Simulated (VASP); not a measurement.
# Ni3Pt (Pm-3m) in VASP: single point with r2SCAN

Aim: the single point of Ni3Pt with r2SCAN.

All numbers are computed with VASP 6.6.1; they aren't measurements. Logs are shortened: lines on timing, memory, paths and dates and some standing lists are left out, and cuts for length are marked.

### 1 The cell of the first run

Symmetry: Pm-3m, No. 221, cubic system. The conventional cell has a = 3.719 Å, b = 3.719 Å, c = 3.719 Å, α = 90.00°, β = 90.00°, γ = 90.00°. Within 3.5 Å of Ni (site symmetry 4/mmm) lie 8 Ni at 2.63 Å and 4 Pt at 2.63 Å. Pt (site symmetry m-3m) has 12 Ni at 2.63 Å within 3.5 Å.

### 2 Single point, r2SCAN, collinear spin, ferromagnetic start

File POSCAR:

```
Ni3Pt
1.0
    3.7187534323      0.0000000000      0.0000000000
    0.0000000000      3.7187534323      0.0000000000
    0.0000000000      0.0000000000      3.7187534323
Ni Pt
3 1
Direct
    0.5000000000      0.0000000000      0.5000000000
    0.0000000000      0.5000000000      0.5000000000
    0.5000000000      0.5000000000      0.0000000000
    0.0000000000      0.0000000000      0.0000000000
```

File INCAR.step1:

```
PREC     = Accurate       # precision mode
ENCUT    = 520            # plane-wave cutoff, eV
ISMEAR   = -1             # smearing method
SIGMA    = 0.15           # smearing width, eV
LREAL    = False          # projectors in reciprocal space
LASPH    = True           # aspherical terms in the spheres
NELM     = 150            # most SCF steps
ISPIN    = 2              # spin polarisation
MAGMOM   = 1.5 1.5 1.5 0  # initial moments
LMAXMIX  = 4              # l up to which the mixer works
NBANDS   = 32             # bands
GGA      = PE             # functional
ALGO     = Normal         # electronic algorithm
EDIFF    = 1E-4           # SCF threshold, eV
LWAVE    = True           # write WAVECAR
LCHARG   = False          # write CHGCAR
```

File INCAR.step2:

```
PREC     = Accurate       # precision mode
ENCUT    = 520            # plane-wave cutoff, eV
EDIFF    = 1E-7           # SCF threshold, eV
ISMEAR   = -1             # smearing method
SIGMA    = 0.15           # smearing width, eV
LREAL    = False          # projectors in reciprocal space
LASPH    = True           # aspherical terms in the spheres
NELM     = 150            # most SCF steps
ALGO     = Normal         # electronic algorithm
ISIF     = 2              # what is computed and relaxed
LWAVE    = False          # write WAVECAR
LCHARG   = False          # write CHGCAR
ISPIN    = 2              # spin polarisation
MAGMOM   = 1.5 1.5 1.5 0  # initial moments
LORBIT   = 11             # projections on sites
LMAXMIX  = 4              # l up to which the mixer works
METAGGA  = R2SCAN         # meta-GGA
LMIXTAU  = True         
NBANDS   = 32             # bands
ISTART   = 1
```

File KPOINTS:

```
Automatic mesh
0
Gamma
  6 6 6
```

Potentials or basis: VASP PAW PBE potentials, release 64 (Ni, Pt).

Command:

```
$ cat potpaw_PBE.64/Ni/POTCAR potpaw_PBE.64/Pt/POTCAR > POTCAR
$ cp INCAR.step1 INCAR
$ mpirun -np 1 vasp_std > vasp.out
$ cp INCAR.step2 INCAR
$ mpirun -np 1 vasp_std > vasp.out
```

OUTCAR:

```text
PREC = Accurate
   ENCUT = 520
   EDIFF = 1E-7
   ISMEAR = -1
   LREAL = False
   LASPH = True
   NELM = 150
   ISIF = 2
   ISPIN = 2
   LORBIT = 11
   METAGGA = R2SCAN
   ISTART = 1

 ion  position               nearest neighbor table
   1  0.500  0.000  0.500-   2 2.63   3 2.63   4 2.63   3 2.63   4 2.63   2 2.63   3 2.63   3 2.63
                             2 2.63   4 2.63   4 2.63   2 2.63
   2  0.000  0.500  0.500-   1 2.63   3 2.63   4 2.63   3 2.63   4 2.63   1 2.63   4 2.63   4 2.63
                             1 2.63   3 2.63   3 2.63   1 2.63
   3  0.500  0.500  0.000-   1 2.63   2 2.63   4 2.63   1 2.63   2 2.63   1 2.63   4 2.63   1 2.63
                             2 2.63   4 2.63   2 2.63   4 2.63
   4  0.000  0.000  0.000-   1 2.63   2 2.63   3 2.63   1 2.63   2 2.63   2 2.63   3 2.63   2 2.63
                             1 2.63   3 2.63   1 2.63   3 2.63

  LATTYP: Found a simple cubic cell.
 ALAT       =     3.7187534323

  Lattice vectors:

 A1 = (   3.7187534323,   0.0000000000,   0.0000000000)
 A2 = (   0.0000000000,   3.7187534323,   0.0000000000)
 A3 = (   0.0000000000,   0.0000000000,   3.7187534323)

Analysis of symmetry for initial positions (statically):
=====================================================================
 Subroutine PRICEL returns:
 Original cell was already a primitive cell.

 Routine SETGRP: Setting up the symmetry group for a
 simple cubic supercell.

 Subroutine GETGRP returns: Found 48 space group operations
 (whereof 48 operations were pure point group operations)
 out of a pool of 48 trial point group operations.

The static configuration has the point symmetry O_h .

Analysis of symmetry for dynamics (positions and initial velocities):
=====================================================================
 Subroutine PRICEL returns:
 Original cell was already a primitive cell.

 Routine SETGRP: Setting up the symmetry group for a
 simple cubic supercell.

 Subroutine GETGRP returns: Found 48 space group operations
 (whereof 48 operations were pure point group operations)
 out of a pool of 48 trial point group operations.

The dynamic configuration has the point symmetry O_h .

Analysis of structural, dynamic, and magnetic symmetry:
=====================================================================
 Subroutine PRICEL returns:
 Original cell was already a primitive cell.

 Routine SETGRP: Setting up the symmetry group for a
 simple cubic supercell.

 Subroutine GETGRP returns: Found 48 space group operations
 (whereof 48 operations were pure point group operations)
 out of a pool of 48 trial point group operations.

The overall configuration has the point symmetry O_h .

 Subroutine INISYM returns: Found 48 space group operations
 (whereof 48 operations are pure point group operations),
 and found     1 'primitive' translations

----------------------------------------------------------------------------------------

                                     Primitive cell

  volume of cell :      51.4271

  direct lattice vectors                    reciprocal lattice vectors
     3.718753432  0.000000000  0.000000000     0.268907315  0.000000000  0.000000000
     0.000000000  3.718753432  0.000000000     0.000000000  0.268907315  0.000000000
     0.000000000  0.000000000  3.718753432     0.000000000  0.000000000  0.268907315

  length of vectors
     3.718753432  3.718753432  3.718753432     0.268907315  0.268907315  0.268907315

  position of ions in fractional coordinates (direct lattice)
     0.500000000  0.000000000  0.500000000
     0.000000000  0.500000000  0.500000000
     0.500000000  0.500000000  0.000000000
     0.000000000  0.000000000  0.000000000

  ion indices of the primitive-cell ions
   primitive index   ion index
                 1           1
                 2           2
                 3           3
                 4           4

----------------------------------------------------------------------------------------

 KPOINTS: Automatic mesh

Automatic generation of k-mesh.
 Grid dimensions read from file:
 generate k-points for:    6    6    6

 Generating k-lattice:

  Cartesian coordinates                     Fractional coordinates (reciprocal lattice)
     0.044817886  0.000000000  0.000000000     0.166666667  0.000000000  0.000000000
     0.000000000  0.044817886  0.000000000     0.000000000  0.166666667  0.000000000
     0.000000000  0.000000000  0.044817886     0.000000000  0.000000000  0.166666667

  Length of vectors
     0.044817886  0.044817886  0.044817886

  Shift w.r.t. Gamma in fractional coordinates (k-lattice)
     0.000000000  0.000000000  0.000000000

 Subroutine IBZKPT returns following result:
 ===========================================

 Found     20 irreducible k-points:

 Following reciprocal coordinates:
            Coordinates               Weight
  0.000000  0.000000  0.000000      1.000000
  0.166667  0.000000  0.000000      6.000000
  0.333333  0.000000  0.000000      6.000000
  0.500000  0.000000  0.000000      3.000000
  0.166667  0.166667  0.000000     12.000000
  0.333333  0.166667  0.000000     24.000000
[... 12 lines left out ...]
  0.500000  0.500000  0.333333      6.000000
  0.500000  0.500000  0.500000      1.000000
   k-points           NKPTS =     20   k-points in BZ     NKDIM =     20   number of bands    NBANDS=     32
   number of dos      NEDOS =    301   number of ions     NIONS =      4
   total plane-waves  NPLWV =  21952
   dimension x,y,z NGX =    28 NGY =   28 NGZ =   28
   dimension x,y,z NGXF=    56 NGYF=   56 NGZF=   56
   ions per type =               3   1
   NGX,Y,Z   is equivalent  to a cutoff of  12.52, 12.52, 12.52 a.u.
   NGXF,Y,Z  is equivalent  to a cutoff of  25.03, 25.03, 25.03 a.u.
 SYSTEM =  unknown system
   PREC   = accura    normal or accurate (medium, high low for compatibility)
   ISTART =      1    job   : 0-new  1-cont  2-samecut
   ICHARG =      0    charge: 1-file 2-atom 10-const
   ISPIN  =      2    spin polarized calculation?
   LNONCOLLINEAR =      F non collinear calculations
   LSORBIT =      F    spin-orbit coupling
   LASPH  =      T    aspherical Exc in radial PAW
   ENCUT  =  520.0 eV  38.22 Ry    6.18 a.u.   6.91  6.91  6.91*2*pi/ulx,y,z
   NELM   =    150;   NELMIN=  2; NELMDL=  0     # of ELM steps
   EDIFF  = 0.1E-06   stopping-criterion for ELM
   LREAL  =      F    real-space projection
   EDIFFG = 0.1E-05   stopping-criterion for IOM
   NSW    =      0    number of steps for IOM
   IBRION =     -1    ionic relax: 0-MD 1-quasi-New 2-CG
   NFREE  =      0    steps in history (QN), initial steepest desc. (CG)
   ISIF   =      2    stress and relaxation
   ISYM   =      2    0-nonsym 1-usesym 2-fastsym
   POTIM  = 0.5000    time-step for ionic-motion
   TEBEG  =    0.0;   TEEND  =   0.0 temperature during run
   PSTRESS=    0.0 pullay stress
   NELECT =      40.0000    total number of electrons
   NUPDOWN=      -1.0000    fix difference up-down
   EMIN   =  10.00;   EMAX   =-10.00  energy-range for DOS
   EFERMI =   0.00;   METHOD = LEGACY
   ISMEAR =    -1;   SIGMA  =   0.15  broadening in eV -4-tet -1-fermi 0-gaus
   EFERMI_NEDOS =   21; number of points for ismear=-14 and -15
   IALGO  =     38    algorithm
   IMIX   =      4    mixing-type and parameters
     AMIX     =   0.40;   BMIX     =  1.00
     AMIX_MAG =   1.60;   BMIX_MAG =  1.00
  volume/ion in A,a.u.               =      12.86        86.76
  Fermi-wavevector in a.u.,A,eV,Ry     =   1.505558  2.845092 30.840386  2.266704
  Thomas-Fermi vector in A             =   2.616391
   LORBIT       =     11    0 simple, 1 ext, 2 COOP (PROOUT), +10 PAW based schemes
   METAGGA = R2SCAN    functional components
   LHFCALC =     F    Hartree Fock is set to
   AEXX    =    0.0000 exact exchange contribution
   IVDW    =     0    specifies the selected vdW correction
   LEPSILON=     F    determine dielectric tensor
   LRPA    =     F    only Hartree local field effects (RPA)
 spin polarized calculation
  energy-cutoff  :      520.00
  volume of cell :       51.43
 maximum number of plane-waves:      1409
 NGX is ok and might be reduce to    28
   NGX = 13   NGY = 13   NGZ = 13

 number of electron      39.9999913 magnetization       2.9268404

 Free energy of the ion-electron system (eV)
  ---------------------------------------------------
  ext. energy  EPLUGINS =         0.00000000
  ---------------------------------------------------
  free energy    TOTEN  =       -87.71652903 eV

  energy without entropy =      -87.35691861  energy(sigma->0) =      -87.53672382

 E-fermi :   8.8005     XC(G=0): -13.9332

 val. band max:        8.7991123300   @ k =   0.5000   0.3333   0.3333
 cond. band min:       8.8092381884   @ k =   0.3333   0.3333   0.1667
 fundamental gap:      0.0101258584
 Fermi energy:         8.8004800291

 spin component 1

 k-point     1 :       0.0000    0.0000    0.0000
  band No.  band energies     occupation
      1      -0.4141      1.00000
      2       3.0387      1.00000
      3       3.0387      1.00000
      4       3.7446      1.00000
      5       3.7446      1.00000
      6       3.7446      1.00000
[... 689 lines left out ...]
     31      28.3925      0.00000
     32      29.0633      0.00000
 Fermi energy:         8.8004800291

 spin component 2

 k-point     1 :       0.0000    0.0000    0.0000
  band No.  band energies     occupation
      1      -0.5846      1.00000
      2       3.2807      1.00000
      3       3.2807      1.00000
      4       4.4898      1.00000
      5       4.4898      1.00000
      6       4.4898      1.00000
[... 689 lines left out ...]
     31      28.3238      0.00000
     32      28.9283      0.00000

------------------------ aborting loop because EDIFF is reached ----------------------------------------

  FORCE on cell =-STRESS in cart. coord.  units (eV):
  Direction    XX          YY          ZZ          XY          YZ          ZX
  --------------------------------------------------------------------------------------
  -------------------------------------------------------------------------------------
  Total       -4.4240441     -4.4240441     -4.4240441     -0.0000000      0.0000000     -0.0000000
  in kB     -137.8281333   -137.8281333   -137.8281333     -0.0000000      0.0000000     -0.0000000
  external PRESSURE =    -137.8281333 kB  Pullay stress =       0.0000000 kB

 VOLUME and BASIS-vectors are now :
 -----------------------------------------------------------------------------
  energy-cutoff  :      520.00
  volume of cell :       51.43
      direct lattice vectors                 reciprocal lattice vectors
     3.718753432  0.000000000  0.000000000     0.268907315  0.000000000  0.000000000
     0.000000000  3.718753432  0.000000000     0.000000000  0.268907315  0.000000000
     0.000000000  0.000000000  3.718753432     0.000000000  0.000000000  0.268907315

 POSITION                                       TOTAL-FORCE (eV/Angst)
 -----------------------------------------------------------------------------------
      1.85938      0.00000      1.85938         0.000000      0.000000      0.000000
      0.00000      1.85938      1.85938         0.000000      0.000000      0.000000
      1.85938      1.85938      0.00000         0.000000      0.000000      0.000000
      0.00000      0.00000      0.00000         0.000000      0.000000      0.000000
 -----------------------------------------------------------------------------------
    total drift:                                0.000000      0.000000      0.000000

  FREE ENERGIE OF THE ION-ELECTRON SYSTEM (eV)
  ---------------------------------------------------
  free  energy   TOTEN  =       -87.7165290268 eV

  energy  without entropy=      -87.3569186131  energy(sigma->0) =      -87.53672382

 total charge

# of ion       s       p       d       tot
------------------------------------------
    1        0.453   0.439   8.274   9.166
    2        0.453   0.439   8.274   9.166
    3        0.453   0.439   8.274   9.166
    4        0.715   0.588   8.046   9.349
--------------------------------------------------
tot          2.074   1.904  32.869  36.847

 magnetization (x)

# of ion       s       p       d       tot
------------------------------------------
    1       -0.004  -0.026   0.935   0.904
    2       -0.004  -0.026   0.935   0.904
    3       -0.004  -0.026   0.935   0.904
    4       -0.012  -0.050   0.378   0.317
--------------------------------------------------
tot         -0.025  -0.127   3.182   3.030
```

Wall time 2 min (1 thread of Intel Xeon 6975P-C (Granite Rapids), shared host); peak memory 0.21 GiB.

What came out:

```yaml
Free_energy: -87.7165 eV
Pressure: -13.8 GPa
Net_moment: 2.93 μB per cell
Site_moments: Ni +0.90; Pt +0.32 μB
Valence_electrons_inside_the_program's_atomic_spheres: Ni 9.17; Pt 9.35
```

Caveat: the cell stands under tension; the PAW data sets were made with another functional, which shifts forces and pressure a little; spin-orbit coupling is left out, which moves the levels of the heavy elements.
